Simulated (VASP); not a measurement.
# CsH3O2 (I4_1/amd) in VASP: a series of runs

CsH3O2 is run at these levels: r2SCAN; tasks: single point.

Program: VASP 6.6.1. These are calculated values, not measurements. Logs are shortened: lines on timing, memory, paths and dates and some standing lists are left out, and cuts for length are marked.

### 1 The cell of the first run

It takes space group I4_1/amd (No. 141, tetragonal). Conventional cell: a = 4.253 Å, b = 4.253 Å, c = 14.118 Å, α = 90.00°, β = 90.00°, γ = 90.00°. Within 3.9 Å of Cs (site symmetry -4m2) lie 12 H at 2.96 to 3.01 Å and 12 O at 3.15 to 3.24 Å. Within 1.6 Å of H (site symmetry -4m2) lie 2 O at 1.20 Å. H (site symmetry 2/m) has 2 O at 1.20 Å within 1.6 Å. O (site symmetry 2mm) has 3 H at 1.20 Å within 1.6 Å.

### 2 Single point, r2SCAN

Contents of POSCAR:

```
CsH3O2
1.0
   -2.1265815000      2.1265815000      7.0589752100
    2.1265815000     -2.1265815000      7.0589752100
    2.1265815000      2.1265815000     -7.0589752100
Cs H O
2 6 4
Direct
    0.7500000000      0.2500000000      0.5000000000
    0.0000000000      0.0000000000      0.0000000000
    0.5000000000      0.5000000000      0.0000000000
    0.2500000000      0.7500000000      0.5000000000
    0.3750000000      0.6250000000      0.7500000000
    0.3750000000      0.1250000000      0.7500000000
    0.8750000000      0.6250000000      0.2500000000
    0.3750000000      0.6250000000      0.2500000000
    0.5850653420      0.5850653420      0.0000000000
    0.3350653420      0.8350653420      0.5000000000
    0.1649346580      0.6649346580      0.5000000000
    0.4149346580      0.4149346580      0.0000000000
```

Contents of INCAR.step1:

```
ALGO = Normal
EDIFF = 1E-4
ENCUT = 520
GGA = PE
ISMEAR = -1
LASPH = True
LCHARG = False
LREAL = False
LWAVE = True
NBANDS = 36
NELM = 60
PREC = Accurate
SIGMA = 0.02
```

Contents of INCAR.step2:

```
ALGO = Normal
EDIFF = 1E-6
ENCUT = 520
ISIF = 2
ISMEAR = -1
ISTART = 1
LASPH = True
LCHARG = False
LMIXTAU = True
LREAL = False
LWAVE = False
METAGGA = R2SCAN
NBANDS = 36
NELM = 60
PREC = Accurate
SIGMA = 0.02
```

Contents of KPOINTS:

```
k-points
0
Gamma
  8 8 8
```

Potentials or basis: VASP PAW PBE potentials, release 64 (Cs_sv, H, O).

The run is started by

```sh
cat potpaw_PBE.64/Cs_sv/POTCAR potpaw_PBE.64/H/POTCAR potpaw_PBE.64/O/POTCAR > POTCAR
cp INCAR.step1 INCAR
mpirun -np 1 vasp_std > vasp.out
cp INCAR.step2 INCAR
mpirun -np 1 vasp_std > vasp.out
```

OUTCAR:

```text
EDIFF = 1E-6
   ENCUT = 520
   ISIF = 2
   ISMEAR = -1
   ISTART = 1
   LASPH = True
   LREAL = False
   METAGGA = R2SCAN
   NELM = 60
   PREC = Accurate

 ion  position               nearest neighbor table
   1  0.750  0.250  0.500-
   2  0.000  0.000  0.000-
   3  0.500  0.500  0.000-   9 1.20  12 1.20
   4  0.250  0.750  0.500-  10 1.20  11 1.20
   5  0.375  0.625  0.750-   9 1.20  11 1.20
   6  0.375  0.125  0.750-  10 1.20  12 1.20
   7  0.875  0.625  0.250-   9 1.20  11 1.20
   8  0.375  0.625  0.250-  10 1.20  12 1.20
   9  0.585  0.585  0.000-   3 1.20   5 1.20   7 1.20
  10  0.335  0.835  0.500-   4 1.20   6 1.20   8 1.20
  11  0.165  0.665  0.500-   4 1.20   5 1.20   7 1.20
  12  0.415  0.415  0.000-   3 1.20   6 1.20   8 1.20

  LATTYP: Found a body centered tetragonal cell.
 ALAT       =     4.2531630000
 C/A-ratio  =     3.3194002722

  Lattice vectors:

 A1 = (  -2.1265815000,   2.1265815000,   7.0589752100)
 A2 = (   2.1265815000,  -2.1265815000,   7.0589752100)
 A3 = (   2.1265815000,   2.1265815000,  -7.0589752100)

Analysis of symmetry for initial positions (statically):
=====================================================================
 Subroutine PRICEL returns:
 Original cell was already a primitive cell.

 Routine SETGRP: Setting up the symmetry group for a
 body centered tetragonal supercell.

 Subroutine GETGRP returns: Found 16 space group operations
 (whereof  8 operations were pure point group operations)
 out of a pool of 16 trial point group operations.

The static configuration has the point symmetry D_2d.
 The point group associated with its full space group is D_4h.

Analysis of symmetry for dynamics (positions and initial velocities):
=====================================================================
 Subroutine PRICEL returns:
 Original cell was already a primitive cell.

 Routine SETGRP: Setting up the symmetry group for a
 body centered tetragonal supercell.

 Subroutine GETGRP returns: Found 16 space group operations
 (whereof  8 operations were pure point group operations)
 out of a pool of 16 trial point group operations.

The dynamic configuration has the point symmetry D_2d.
 The point group associated with its full space group is D_4h.

 Subroutine INISYM returns: Found 16 space group operations
 (whereof  8 operations are pure point group operations),
 and found     1 'primitive' translations

----------------------------------------------------------------------------------------

                                     Primitive cell

  volume of cell :     127.6926

  direct lattice vectors                    reciprocal lattice vectors
    -2.126581500  2.126581500  7.058975210     0.000000000  0.235119134  0.070831811
     2.126581500 -2.126581500  7.058975210     0.235119134  0.000000000  0.070831811
     2.126581500  2.126581500 -7.058975210     0.235119134  0.235119134  0.000000000

  length of vectors
     7.672928305  7.672928305  7.672928305     0.245556821  0.245556821  0.332508668

  position of ions in fractional coordinates (direct lattice)
     0.750000000  0.250000000  0.500000000
     0.000000000  0.000000000  0.000000000
     0.500000000  0.500000000  0.000000000
     0.250000000  0.750000000  0.500000000
     0.375000000  0.625000000  0.750000000
     0.375000000  0.125000000  0.750000000
     0.875000000  0.625000000  0.250000000
     0.375000000  0.625000000  0.250000000
     0.585065342  0.585065342  0.000000000
     0.335065342  0.835065342  0.500000000
     0.164934658  0.664934658  0.500000000
     0.414934658  0.414934658  0.000000000

  ion indices of the primitive-cell ions
   primitive index   ion index
                 1           1
                 2           2
                 3           3
                 4           4
                 5           5
                 6           6
                 7           7
                 8           8
                 9           9
                10          10
                11          11
                12          12

----------------------------------------------------------------------------------------

 KPOINTS: k-points

Automatic generation of k-mesh.
 Grid dimensions read from file:
 generate k-points for:    8    8    8

 Generating k-lattice:

  Cartesian coordinates                     Fractional coordinates (reciprocal lattice)
     0.000000000  0.029389892  0.008853976     0.125000000  0.000000000  0.000000000
     0.029389892  0.000000000  0.008853976     0.000000000  0.125000000  0.000000000
     0.029389892  0.029389892  0.000000000     0.000000000  0.000000000  0.125000000

  Length of vectors
     0.030694603  0.030694603  0.041563583

  Shift w.r.t. Gamma in fractional coordinates (k-lattice)
     0.000000000  0.000000000  0.000000000

 Subroutine IBZKPT returns following result:
 ===========================================

 Found     59 irreducible k-points:

 Following reciprocal coordinates:
            Coordinates               Weight
  0.000000  0.000000  0.000000      1.000000
  0.125000  0.000000  0.000000      8.000000
  0.250000  0.000000  0.000000      8.000000
  0.375000 -0.000000  0.000000      8.000000
  0.500000  0.000000  0.000000      4.000000
  0.125000  0.125000  0.000000      8.000000
[... 16 lines left out ...]
  0.250000  0.125000  0.125000     16.000000
  0.375000  0.125000  0.125000      8.000000
 [... further k-points ...]
   k-points           NKPTS =     59   k-points in BZ     NKDIM =     59   number of bands    NBANDS=     36
   number of dos      NEDOS =    301   number of ions     NIONS =     12
   total plane-waves  NPLWV = 216000
   dimension x,y,z NGX =    60 NGY =   60 NGZ =   60
   dimension x,y,z NGXF=   120 NGYF=  120 NGZF=  120
   ions per type =               2   6   4
   NGX,Y,Z   is equivalent  to a cutoff of  13.00, 13.00, 13.00 a.u.
   NGXF,Y,Z  is equivalent  to a cutoff of  26.00, 26.00, 26.00 a.u.
 SYSTEM =  unknown system
   PREC   = accura    normal or accurate (medium, high low for compatibility)
   ISTART =      1    job   : 0-new  1-cont  2-samecut
   ICHARG =      0    charge: 1-file 2-atom 10-const
   ISPIN  =      1    spin polarized calculation?
   LNONCOLLINEAR =      F non collinear calculations
   LSORBIT =      F    spin-orbit coupling
   LASPH  =      T    aspherical Exc in radial PAW
   ENCUT  =  520.0 eV  38.22 Ry    6.18 a.u.  14.27 14.27 14.27*2*pi/ulx,y,z
   NELM   =     60;   NELMIN=  2; NELMDL=  0     # of ELM steps
   EDIFF  = 0.1E-05   stopping-criterion for ELM
   LREAL  =      F    real-space projection
   EDIFFG = 0.1E-04   stopping-criterion for IOM
   NSW    =      0    number of steps for IOM
   IBRION =     -1    ionic relax: 0-MD 1-quasi-New 2-CG
   NFREE  =      0    steps in history (QN), initial steepest desc. (CG)
   ISIF   =      2    stress and relaxation
   ISYM   =      2    0-nonsym 1-usesym 2-fastsym
   POTIM  = 0.5000    time-step for ionic-motion
   TEBEG  =    0.0;   TEEND  =   0.0 temperature during run
   PSTRESS=    0.0 pullay stress
   NELECT =      48.0000    total number of electrons
   NUPDOWN=      -1.0000    fix difference up-down
   EMIN   =  10.00;   EMAX   =-10.00  energy-range for DOS
   EFERMI =   0.00;   METHOD = LEGACY
   ISMEAR =    -1;   SIGMA  =   0.02  broadening in eV -4-tet -1-fermi 0-gaus
   EFERMI_NEDOS =   21; number of points for ismear=-14 and -15
   IALGO  =     38    algorithm
   IMIX   =      4    mixing-type and parameters
     AMIX     =   0.40;   BMIX     =  1.00
     AMIX_MAG =   1.60;   BMIX_MAG =  1.00
  volume/ion in A,a.u.               =      10.64        71.81
  Fermi-wavevector in a.u.,A,eV,Ry     =   1.181499  2.232709 18.992914  1.395940
  Thomas-Fermi vector in A             =   2.317771
   LORBIT       =      0    0 simple, 1 ext, 2 COOP (PROOUT), +10 PAW based schemes
   METAGGA = R2SCAN    functional components
   LHFCALC =     F    Hartree Fock is set to
   AEXX    =    0.0000 exact exchange contribution
   IVDW    =     0    specifies the selected vdW correction
   LEPSILON=     F    determine dielectric tensor
   LRPA    =     F    only Hartree local field effects (RPA)
 non-spin polarized calculation
  energy-cutoff  :      520.00
  volume of cell :      127.69
 maximum number of plane-waves:      3458
 NGX is ok and might be reduce to    60
   NGX = 29   NGY = 29   NGZ = 29

 number of electron      47.9999991 magnetization

 Free energy of the ion-electron system (eV)
  ---------------------------------------------------
  ext. energy  EPLUGINS =         0.00000000
  ---------------------------------------------------
  free energy    TOTEN  =      -109.17253447 eV

  energy without entropy =     -109.17253447  energy(sigma->0) =     -109.17253447

 E-fermi :   1.1963     XC(G=0): -10.0371

 val. band max:        0.6934467311   @ k =  -0.3750   0.3750   0.0000
 cond. band min:       6.0110720784   @ k =   0.5000   0.5000   0.5000
 fundamental gap:      5.3176253473
 Fermi energy:         1.1963402429

 k-point     1 :       0.0000    0.0000    0.0000
  band No.  band energies     occupation
      1     -20.2740      2.00000
      2     -19.6633      2.00000
      3     -18.7980      2.00000
      4     -18.4460      2.00000
      5     -17.2933      2.00000
      6     -15.7930      2.00000
[... 28 lines left out ...]
     35      11.2675      0.00000
     36      11.8901      0.00000

 k-point     2 :       0.1250    0.0000    0.0000
  band No.  band energies     occupation
      1     -20.2182      2.00000
      2     -19.6594      2.00000
      3     -18.8211      2.00000
      4     -18.4151      2.00000
      5     -17.3297      2.00000
      6     -15.8730      2.00000
[... 28 lines left out ...]
     35      11.3654      0.00000
     36      12.5438      0.00000

 k-point     3 :       0.2500    0.0000    0.0000
  band No.  band energies     occupation
      1     -20.0641      2.00000
      2     -19.6483      2.00000
      3     -18.9047      2.00000
      4     -18.3210      2.00000
      5     -17.4332      2.00000
      6     -16.0561      2.00000
[... 28 lines left out ...]
     35      11.3669      0.00000
     36      12.8149      0.00000

 k-point     4 :       0.3750   -0.0000    0.0000
  band No.  band energies     occupation
      1     -19.8591      2.00000
      2     -19.6394      2.00000
      3     -19.0376      2.00000
      4     -18.1985      2.00000
      5     -17.5703      2.00000
      6     -16.2254      2.00000
[... 28 lines left out ...]
     35      11.2893      0.00000
     36      12.9574      0.00000

 k-point     5 :       0.5000    0.0000    0.0000
  band No.  band energies     occupation
      1     -19.7263      2.00000
      2     -19.6543      2.00000
      3     -19.1208      2.00000
      4     -18.1330      2.00000
      5     -17.6447      2.00000
      6     -16.2917      2.00000
[... 655 lines left out ...]
 k-point    22 :       0.1250    0.1250    0.1250
  band No.  band energies     occupation
      1     -19.9092      2.00000
      2     -19.6192      2.00000
      3     -18.8809      2.00000
      4     -18.2406      2.00000
      5     -17.5541      2.00000
      6     -16.3435      2.00000
[... 28 lines left out ...]
     35      11.4311      0.00000
     36      13.0939      0.00000

 k-point    23 :       0.2500    0.1250    0.1250
  band No.  band energies     occupation
      1     -19.7578      2.00000
      2     -19.6127      2.00000
      3     -18.8896      2.00000
      4     -18.2116      2.00000
      5     -17.5790      2.00000
      6     -16.5742      2.00000
[... 28 lines left out ...]
     35      11.5596      0.00000
     36      12.7719      0.00000

 k-point    24 :       0.3750    0.1250    0.1250
  band No.  band energies     occupation
      1     -19.6742      2.00000
      2     -19.6205      2.00000
      3     -18.9042      2.00000
      4     -18.1922      2.00000
      5     -17.5940      2.00000
      6     -16.6704      2.00000
[... 28 lines left out ...]
     35      12.5990      0.00000
     36      12.6496      0.00000

 [... further k-points ...]

------------------------ aborting loop because EDIFF is reached ----------------------------------------

  FORCE on cell =-STRESS in cart. coord.  units (eV):
  Direction    XX          YY          ZZ          XY          YZ          ZX
  --------------------------------------------------------------------------------------
  -------------------------------------------------------------------------------------
  Total        2.5303400      2.5303400      3.6516132      0.0000000      0.0000000      0.0000000
  in kB       31.7485396     31.7485396     45.8173149      0.0000000      0.0000000      0.0000000
  external PRESSURE =      36.4381314 kB  Pullay stress =       0.0000000 kB

 VOLUME and BASIS-vectors are now :
 -----------------------------------------------------------------------------
  energy-cutoff  :      520.00
  volume of cell :      127.69
      direct lattice vectors                 reciprocal lattice vectors
    -2.126581500  2.126581500  7.058975210     0.000000000  0.235119134  0.070831811
     2.126581500 -2.126581500  7.058975210     0.235119134  0.000000000  0.070831811
     2.126581500  2.126581500 -7.058975210     0.235119134  0.235119134  0.000000000

 POSITION                                       TOTAL-FORCE (eV/Angst)
 -----------------------------------------------------------------------------------
      0.00000      2.12658      3.52949         0.000000      0.000000      0.000000
      0.00000      0.00000      0.00000         0.000000      0.000000      0.000000
      0.00000      0.00000      7.05898         0.000000      0.000000      0.000000
      2.12658      0.00000      3.52949         0.000000      0.000000      0.000000
      2.12658      1.06329      1.76474         0.000000      0.000000      0.000000
      1.06329      2.12658     -1.76474         0.000000      0.000000      0.000000
      0.00000      1.06329      8.82372         0.000000      0.000000      0.000000
      1.06329     -0.00000      5.29423         0.000000      0.000000      0.000000
      0.00000      0.00000      8.25992         0.000000     -0.000000      0.001747
      2.12658      0.00000      4.73044        -0.000000      0.000000      0.001747
      2.12658      0.00000      2.32854        -0.000000      0.000000     -0.001747
      0.00000      0.00000      5.85803         0.000000     -0.000000     -0.001747
 -----------------------------------------------------------------------------------
    total drift:                               -0.000000     -0.000000      0.000000

  FREE ENERGIE OF THE ION-ELECTRON SYSTEM (eV)
  ---------------------------------------------------
  free  energy   TOTEN  =      -109.1725344734 eV

  energy  without entropy=     -109.1725344734  energy(sigma->0) =     -109.17253447
```

Wall time 24 min (1 thread of Intel Xeon 6975P-C (Granite Rapids), shared host); peak memory 0.66 GiB.

Results:

- Free energy: -109.1725 eV
- Pressure: 3.6 GPa
- Band gap on the k mesh: 5.32 eV (least direct gap 5.42 eV)

Caveat: the cell stands under pressure; the PAW data sets were made with another functional, which shifts forces and pressure a little; spin-orbit coupling is left out, which moves the levels of the heavy elements.

[end of part 1 of 3]
